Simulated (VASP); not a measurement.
# CsLaO3 (Pm-3m) in VASP: further runs

Aim: see how the results for CsLaO3 move with the level of theory and the settings. Levels: PBEsol, LDA, BLYP. Tasks: single point.

Program: VASP 6.6.1. These are calculated values, not measurements. Logs are shortened: lines on timing, memory, paths and dates and some standing lists are left out, and cuts for length are marked.

## Step 1: The cell of the first run

Symmetry: Pm-3m, No. 221, cubic system. The conventional cell has a = 4.765 Å, b = 4.765 Å, c = 4.765 Å, α = 90.00°, β = 90.00°, γ = 90.00°. Cs (site symmetry m-3m) has 12 O at 3.37 Å and 8 La at 4.13 Å within 4.4 Å. La (site symmetry m-3m) has 6 O at 2.38 Å within 3.1 Å. Within 3.1 Å of O (site symmetry 4/mmm) lie 2 La at 2.38 Å.

## Step 2: Single point, PBEsol

INCAR

```
SYSTEM = CsLaO3
  PREC = Accurate
  ENCUT = 520
  EDIFF = 1E-6
  ISMEAR = -1
  SIGMA = 0.15
  LREAL = .False.
  LASPH = .True.
  NELM = 60
  ALGO = Normal
  ISIF = 2
  LWAVE = .False.
  LCHARG = .False.
  GGA = PS
  NBANDS = 27
```

KPOINTS

```
Automatic mesh
0
Gamma
  5 5 5
  0 0 0
```

POSCAR

```
CsLaO3
1.0
    4.7653550000      0.0000000000      0.0000000000
    0.0000000000      4.7653550000      0.0000000000
    0.0000000000      0.0000000000      4.7653550000
Cs La O
1 1 3
Direct
    0.0000000000      0.0000000000      0.0000000000
    0.5000000000      0.5000000000      0.5000000000
    0.5000000000      0.5000000000      0.0000000000
    0.5000000000      0.0000000000      0.5000000000
    0.0000000000      0.5000000000      0.5000000000
```

Potentials or basis: VASP PAW PBE potentials, release 64 (Cs_sv, La, O).

On the command line:

```console
$ cat potpaw_PBE.64/Cs_sv/POTCAR potpaw_PBE.64/La/POTCAR potpaw_PBE.64/O/POTCAR > POTCAR
$ mpirun -np 1 vasp_std > vasp.out
```

OUTCAR:

```text
SYSTEM = CsLaO3
   PREC = Accurate
   ENCUT = 520
   EDIFF = 1E-6
   ISMEAR = -1
   LREAL = .False.
   LASPH = .True.
   NELM = 60
   ISIF = 2
   GGA = PS

 ion  position               nearest neighbor table
   1  0.000  0.000  0.000-
   2  0.500  0.500  0.500-   3 2.38   4 2.38   5 2.38   3 2.38   4 2.38   5 2.38
   3  0.500  0.500  0.000-   2 2.38   2 2.38
   4  0.500  0.000  0.500-   2 2.38   2 2.38
   5  0.000  0.500  0.500-   2 2.38   2 2.38

  LATTYP: Found a simple cubic cell.
 ALAT       =     4.7653550000

  Lattice vectors:

 A1 = (   4.7653550000,   0.0000000000,   0.0000000000)
 A2 = (   0.0000000000,   4.7653550000,   0.0000000000)
 A3 = (   0.0000000000,   0.0000000000,   4.7653550000)

Analysis of symmetry for initial positions (statically):
=====================================================================
 Subroutine PRICEL returns:
 Original cell was already a primitive cell.

 Routine SETGRP: Setting up the symmetry group for a
 simple cubic supercell.

 Subroutine GETGRP returns: Found 48 space group operations
[... 9 lines left out ...]

 Routine SETGRP: Setting up the symmetry group for a
 simple cubic supercell.

 Subroutine GETGRP returns: Found 48 space group operations
[... 11 lines left out ...]
                                     Primitive cell

  volume of cell :     108.2146

  direct lattice vectors                    reciprocal lattice vectors
     4.765355000  0.000000000  0.000000000     0.209847955  0.000000000  0.000000000
     0.000000000  4.765355000  0.000000000     0.000000000  0.209847955  0.000000000
     0.000000000  0.000000000  4.765355000     0.000000000  0.000000000  0.209847955

  length of vectors
     4.765355000  4.765355000  4.765355000     0.209847955  0.209847955  0.209847955

  position of ions in fractional coordinates (direct lattice)
     0.000000000  0.000000000  0.000000000
     0.500000000  0.500000000  0.500000000
     0.500000000  0.500000000  0.000000000
     0.500000000  0.000000000  0.500000000
     0.000000000  0.500000000  0.500000000

  ion indices of the primitive-cell ions
   primitive index   ion index
                 1           1
                 2           2
                 3           3
                 4           4
                 5           5

----------------------------------------------------------------------------------------

 KPOINTS: Automatic mesh

Automatic generation of k-mesh.
 Grid dimensions read from file:
 generate k-points for:    5    5    5

 Generating k-lattice:

  Cartesian coordinates                     Fractional coordinates (reciprocal lattice)
     0.041969591  0.000000000  0.000000000     0.200000000  0.000000000  0.000000000
     0.000000000  0.041969591  0.000000000     0.000000000  0.200000000  0.000000000
     0.000000000  0.000000000  0.041969591     0.000000000  0.000000000  0.200000000

  Length of vectors
     0.041969591  0.041969591  0.041969591

  Shift w.r.t. Gamma in fractional coordinates (k-lattice)
     0.000000000  0.000000000  0.000000000

 Subroutine IBZKPT returns following result:
 ===========================================

 Found     10 irreducible k-points:

 Following reciprocal coordinates:
            Coordinates               Weight
  0.000000  0.000000  0.000000      1.000000
  0.200000  0.000000  0.000000      6.000000
  0.400000  0.000000  0.000000      6.000000
  0.200000  0.200000  0.000000     12.000000
  0.400000  0.200000  0.000000     24.000000
  0.400000  0.400000  0.000000     12.000000
  0.200000  0.200000  0.200000      8.000000
  0.400000  0.200000  0.200000     24.000000
  0.400000  0.400000  0.200000     24.000000
  0.400000  0.400000  0.400000      8.000000
   k-points           NKPTS =     10   k-points in BZ     NKDIM =     10   number of bands    NBANDS=     27
   number of dos      NEDOS =    301   number of ions     NIONS =      5
   total plane-waves  NPLWV =  46656
   dimension x,y,z NGX =    36 NGY =   36 NGZ =   36
   dimension x,y,z NGXF=    72 NGYF=   72 NGZF=   72
   ions per type =               1   1   3
   NGX,Y,Z   is equivalent  to a cutoff of  12.56, 12.56, 12.56 a.u.
   NGXF,Y,Z  is equivalent  to a cutoff of  25.12, 25.12, 25.12 a.u.
 SYSTEM =  CsLaO3
   PREC   = accura    normal or accurate (medium, high low for compatibility)
   ISTART =      0    job   : 0-new  1-cont  2-samecut
   ICHARG =      2    charge: 1-file 2-atom 10-const
   ISPIN  =      1    spin polarized calculation?
   LNONCOLLINEAR =      F non collinear calculations
   LSORBIT =      F    spin-orbit coupling
   LASPH  =      T    aspherical Exc in radial PAW
   ENCUT  =  520.0 eV  38.22 Ry    6.18 a.u.   8.86  8.86  8.86*2*pi/ulx,y,z
   NELM   =     60;   NELMIN=  2; NELMDL= -5     # of ELM steps
   EDIFF  = 0.1E-05   stopping-criterion for ELM
   LREAL  =      F    real-space projection
   EDIFFG = 0.1E-04   stopping-criterion for IOM
   NSW    =      0    number of steps for IOM
   IBRION =     -1    ionic relax: 0-MD 1-quasi-New 2-CG
   NFREE  =      0    steps in history (QN), initial steepest desc. (CG)
   ISIF   =      2    stress and relaxation
   ISYM   =      2    0-nonsym 1-usesym 2-fastsym
   POTIM  = 0.5000    time-step for ionic-motion
   TEBEG  =    0.0;   TEEND  =   0.0 temperature during run
   PSTRESS=    0.0 pullay stress
   NELECT =      38.0000    total number of electrons
   NUPDOWN=      -1.0000    fix difference up-down
   EMIN   =  10.00;   EMAX   =-10.00  energy-range for DOS
   EFERMI =   0.00;   METHOD = LEGACY
   ISMEAR =    -1;   SIGMA  =   0.15  broadening in eV -4-tet -1-fermi 0-gaus
   EFERMI_NEDOS =   21; number of points for ismear=-14 and -15
   IALGO  =     38    algorithm
   IMIX   =      4    mixing-type and parameters
     AMIX     =   0.40;   BMIX     =  1.00
     AMIX_MAG =   1.60;   BMIX_MAG =  1.00
  volume/ion in A,a.u.               =      21.64       146.05
  Fermi-wavevector in a.u.,A,eV,Ry     =   1.154979  2.182594 18.149853  1.333977
  Thomas-Fermi vector in A             =   2.291611
   LORBIT       =      0    0 simple, 1 ext, 2 COOP (PROOUT), +10 PAW based schemes
   GGA     = PS    functional components
   LHFCALC =     F    Hartree Fock is set to
   AEXX    =    0.0000 exact exchange contribution
   IVDW    =     0    specifies the selected vdW correction
   LEPSILON=     F    determine dielectric tensor
   LRPA    =     F    only Hartree local field effects (RPA)
 non-spin polarized calculation
  energy-cutoff  :      520.00
  volume of cell :      108.21
 maximum number of plane-waves:      2945
 NGX is ok and might be reduce to    36
   NGX = 17   NGY = 17   NGZ = 17

 number of electron      37.9999980 magnetization

 Free energy of the ion-electron system (eV)
  ---------------------------------------------------
  ext. energy  EPLUGINS =         0.00000000
  ---------------------------------------------------
  free energy    TOTEN  =       -30.96954491 eV

  energy without entropy =      -30.47444523  energy(sigma->0) =      -30.72199507

 E-fermi :   1.1149     XC(G=0):  -9.3013

 val. band max:        1.1116809242   @ k =   0.4000   0.4000   0.4000
 cond. band min:       1.1281799262   @ k =   0.4000   0.4000   0.2000
 fundamental gap:      0.0164990020
 Fermi energy:         1.1149049431

 k-point     1 :       0.0000    0.0000    0.0000
  band No.  band energies     occupation
      1     -28.0730      2.00000
      2     -17.8811      2.00000
      3     -14.1939      2.00000
      4     -14.1939      2.00000
      5     -13.9749      2.00000
      6     -12.1554      2.00000
[... 19 lines left out ...]
     26       7.2065      0.00000
     27       7.2065      0.00000

 k-point     2 :       0.2000    0.0000    0.0000
  band No.  band energies     occupation
      1     -28.0669      2.00000
      2     -17.8748      2.00000
      3     -14.6421      2.00000
      4     -14.1921      2.00000
      5     -14.0547      2.00000
      6     -12.1482      2.00000
[... 19 lines left out ...]
     26       7.3040      0.00000
     27       7.3675      0.00000

 k-point     3 :       0.4000    0.0000    0.0000
  band No.  band energies     occupation
      1     -28.0570      2.00000
      2     -17.8655      2.00000
      3     -15.1469      2.00000
      4     -14.1894      2.00000
      5     -14.0906      2.00000
      6     -12.1364      2.00000
[... 19 lines left out ...]
     26       7.2279      0.00000
     27       7.4934      0.00000

 k-point     4 :       0.2000    0.2000    0.0000
  band No.  band energies     occupation
      1     -28.0608      2.00000
      2     -17.8672      2.00000
      3     -14.6810      2.00000
      4     -14.6071      2.00000
      5     -14.1234      2.00000
      6     -12.1412      2.00000
[... 19 lines left out ...]
     26       7.3195      0.00000
     27       7.3708      0.00000

 k-point     5 :       0.4000    0.2000    0.0000
  band No.  band energies     occupation
      1     -28.0510      2.00000
      2     -17.8553      2.00000
      3     -15.1564      2.00000
      4     -14.6533      2.00000
      5     -14.1357      2.00000
      6     -12.1300      2.00000
[... 19 lines left out ...]
     26       7.2857      0.00000
     27       7.3409      0.00000

 k-point     6 :       0.4000    0.4000    0.0000
  band No.  band energies     occupation
      1     -28.0412      2.00000
      2     -17.8389      2.00000
      3     -15.1774      2.00000
      4     -15.1654      2.00000
      5     -14.1341      2.00000
      6     -12.1195      2.00000
[... 19 lines left out ...]
     26       7.2341      0.00000
     27       7.3608      0.00000

 k-point     7 :       0.2000    0.2000    0.2000
  band No.  band energies     occupation
      1     -28.0548      2.00000
      2     -17.8593      2.00000
      3     -14.6774      2.00000
      4     -14.6774      2.00000
      5     -14.5741      2.00000
      6     -11.3663      2.00000
[... 19 lines left out ...]
     26       7.2722      0.00000
     27       7.2722      0.00000

 k-point     8 :       0.4000    0.2000    0.2000
  band No.  band energies     occupation
      1     -28.0449      2.00000
      2     -17.8467      2.00000
      3     -15.1609      2.00000
      4     -14.6717      2.00000
      5     -14.6248      2.00000
      6     -11.3572      2.00000
[... 19 lines left out ...]
     26       7.1861      0.00000
     27       7.2516      0.00000

 k-point     9 :       0.4000    0.4000    0.2000
  band No.  band energies     occupation
      1     -28.0351      2.00000
      2     -17.8325      2.00000
      3     -15.1727      2.00000
      4     -15.1633      2.00000
      5     -14.6432      2.00000
      6     -11.3348      2.00000
[... 19 lines left out ...]
     26       7.0859      0.00000
     27       7.1678      0.00000

 k-point    10 :       0.4000    0.4000    0.4000
  band No.  band energies     occupation
      1     -28.0253      2.00000
      2     -17.8223      2.00000
      3     -15.1651      2.00000
      4     -15.1651      2.00000
      5     -15.1570      2.00000
      6     -10.3009      2.00000
[... 19 lines left out ...]
     26       6.9441      0.00000
     27       6.9445      0.00000

------------------------ aborting loop because EDIFF is reached ----------------------------------------

  FORCE on cell =-STRESS in cart. coord.  units (eV):
  Direction    XX          YY          ZZ          XY          YZ          ZX
  --------------------------------------------------------------------------------------
  -------------------------------------------------------------------------------------
  Total       -3.1328365     -3.1328365     -3.1328365      0.0000000     -0.0000000      0.0000000
  in kB      -46.3833955    -46.3833955    -46.3833955      0.0000000     -0.0000000      0.0000000
  external PRESSURE =     -46.3833955 kB  Pullay stress =       0.0000000 kB

 VOLUME and BASIS-vectors are now :
 -----------------------------------------------------------------------------
  energy-cutoff  :      520.00
  volume of cell :      108.21
      direct lattice vectors                 reciprocal lattice vectors
     4.765355000  0.000000000  0.000000000     0.209847955  0.000000000  0.000000000
     0.000000000  4.765355000  0.000000000     0.000000000  0.209847955  0.000000000
     0.000000000  0.000000000  4.765355000     0.000000000  0.000000000  0.209847955

 POSITION                                       TOTAL-FORCE (eV/Angst)
 -----------------------------------------------------------------------------------
      0.00000      0.00000      0.00000         0.000000      0.000000      0.000000
      2.38268      2.38268      2.38268         0.000000      0.000000      0.000000
      2.38268      2.38268      0.00000         0.000000      0.000000      0.000000
      2.38268      0.00000      2.38268         0.000000      0.000000      0.000000
      0.00000      2.38268      2.38268         0.000000      0.000000      0.000000
 -----------------------------------------------------------------------------------
    total drift:                                0.000000      0.000000      0.000000

  FREE ENERGIE OF THE ION-ELECTRON SYSTEM (eV)
  ---------------------------------------------------
  free  energy   TOTEN  =       -30.9695449079 eV

  energy  without entropy=      -30.4744452286  energy(sigma->0) =      -30.72199507
```

Wall time 16 s (1 thread of Intel Xeon 6975P-C (Granite Rapids), shared host); peak memory 0.22 GiB.

Results:

```
Free energy            : -30.9695 eV
Pressure               : -4.6 GPa
Band gap on the k mesh : zero (bands 19 and 20 overlap by 0.45 eV)
```

Levels at points of the mesh, in eV from the Fermi level:
| k point | band 15 | band 16 | band 17 | band 18 | band 19 | band 20 | band 21 | band 22 | band 23 | band 24 |
| --- | --- | --- | --- | --- | --- | --- | --- | --- | --- | --- |
| (0.00, 0.00, 0.00) | -0.38 | -0.38 | -0.38 | 0.19 | 0.19 | 0.19 | 5.44 | 5.53 | 5.53 | 5.53 |

Caveat: the cell stands under tension; the PAW data sets were made with another functional, which shifts forces and pressure a little; spin-orbit coupling is left out, which moves the levels of the heavy elements.

## Step 3: Single point, LDA

INCAR

```
SYSTEM = CsLaO3
PREC = Accurate ; ENCUT = 520
EDIFF = 1E-6 ; ISMEAR = -1
SIGMA = 0.15 ; LREAL = .False.
LASPH = .True. ; NELM = 100
ALGO = Normal ; ISIF = 2
LWAVE = .False. ; LCHARG = .False.
NBANDS = 27
```

KPOINTS

```
regular mesh
0
Gamma
  5 5 5
  0 0 0
```

POSCAR is that of step 2.

Potentials or basis: VASP PAW LDA potentials, release 64 (Cs_sv, La, O).

On the command line:

```console
$ cat potpaw_LDA.64/Cs_sv/POTCAR potpaw_LDA.64/La/POTCAR potpaw_LDA.64/O/POTCAR > POTCAR
$ mpirun -np 1 vasp_std > vasp.out
```

It took 13 s on 1 thread of Intel Xeon 6975P-C (Granite Rapids), shared host; peak memory 0.18 GiB.

The run converged. Its results:

```
Free energy            : -32.6366 eV
Pressure               : -6.9 GPa
Band gap on the k mesh : zero (bands 19 and 20 overlap by 0.45 eV)
```

Levels at points of the mesh, in eV from the Fermi level:
| k point | band 15 | band 16 | band 17 | band 18 | band 19 | band 20 | band 21 | band 22 | band 23 | band 24 |
| --- | --- | --- | --- | --- | --- | --- | --- | --- | --- | --- |
| (0.00, 0.00, 0.00) | -0.38 | -0.38 | -0.38 | 0.20 | 0.20 | 0.20 | 5.34 | 5.50 | 5.50 | 5.50 |

Caveat: the cell stands under tension; spin-orbit coupling is left out, which moves the levels of the heavy elements.

## Step 4: Single point, BLYP

INCAR

```
AGGAC    = 1.0          
AGGAX    = 1.0          
ALDAC    = 0.0          
ALDAX    = 1.0          
ALGO     = Normal         # electronic algorithm
EDIFF    = 1E-7           # SCF threshold, eV
ENCUT    = 520            # plane-wave cutoff, eV
GGA      = B5             # functional
ISIF     = 2              # what is computed and relaxed
ISMEAR   = -1             # smearing method
LASPH    = True           # aspherical terms in the spheres
LCHARG   = True           # write CHGCAR
LELF     = True           # ELF
LREAL    = False          # projectors in reciprocal space
LVHAR    = True         
LWAVE    = False          # write WAVECAR
NBANDS   = 27             # bands
NELM     = 80             # most SCF steps
PREC     = Accurate       # precision mode
SIGMA    = 0.15           # smearing width, eV
```

KPOINTS

```
k-points
0
Gamma
  5 5 5
```

POSCAR is that of step 3.

Potentials or basis: VASP PAW PBE potentials, release 64 (Cs_sv, La, O).

On the command line:

```console
$ cat potpaw_PBE.64/Cs_sv/POTCAR potpaw_PBE.64/La/POTCAR potpaw_PBE.64/O/POTCAR > POTCAR
$ mpirun -np 1 vasp_std > vasp.out
```

It took 40 s on 1 thread of Intel Xeon 6975P-C (Granite Rapids), shared host; peak memory 0.22 GiB.

It converged, with:

| Item | Value |
| --- | --- |
| Free energy | -28.5746 eV |
| Pressure | 1.0 GPa |
| Band gap on the k mesh | zero (bands 19 and 20 overlap by 0.45 eV) |

Levels at points of the mesh, in eV from the Fermi level:
| k point | band 15 | band 16 | band 17 | band 18 | band 19 | band 20 | band 21 | band 22 | band 23 | band 24 |
| --- | --- | --- | --- | --- | --- | --- | --- | --- | --- | --- |
| (0.00, 0.00, 0.00) | -0.38 | -0.38 | -0.38 | 0.19 | 0.19 | 0.19 | 5.60 | 5.75 | 5.75 | 5.76 |

Caveat: the PAW data sets were made with another functional, which shifts forces and pressure a little; spin-orbit coupling is left out, which moves the levels of the heavy elements.

## Step 5: Overview

```tsv
level	potentials or basis	gap on the mesh (eV)	pressure (GPa)
PBEsol	VASP PAW PBE potentials, release 64 (Cs_sv, La, O)	none	-4.6
LDA	VASP PAW LDA potentials, release 64 (Cs_sv, La, O)	none	-6.9
BLYP	VASP PAW PBE potentials, release 64 (Cs_sv, La, O)	none	1.0
```

Alike in all rows: task single point; no spin polarisation; cell as given; k mesh 5 × 5 × 5; cutoff (eV) 520; smearing fermi-dirac 0.15 eV.

Caveats: spin-orbit coupling is left out, which moves the levels of the heavy elements; the cell stands under tension (at least some runs); the PAW data sets were made with another functional, which shifts forces and pressure a little (at least some runs).

Total energies depend on the potentials used, so only differences within one code and one set of settings carry meaning.
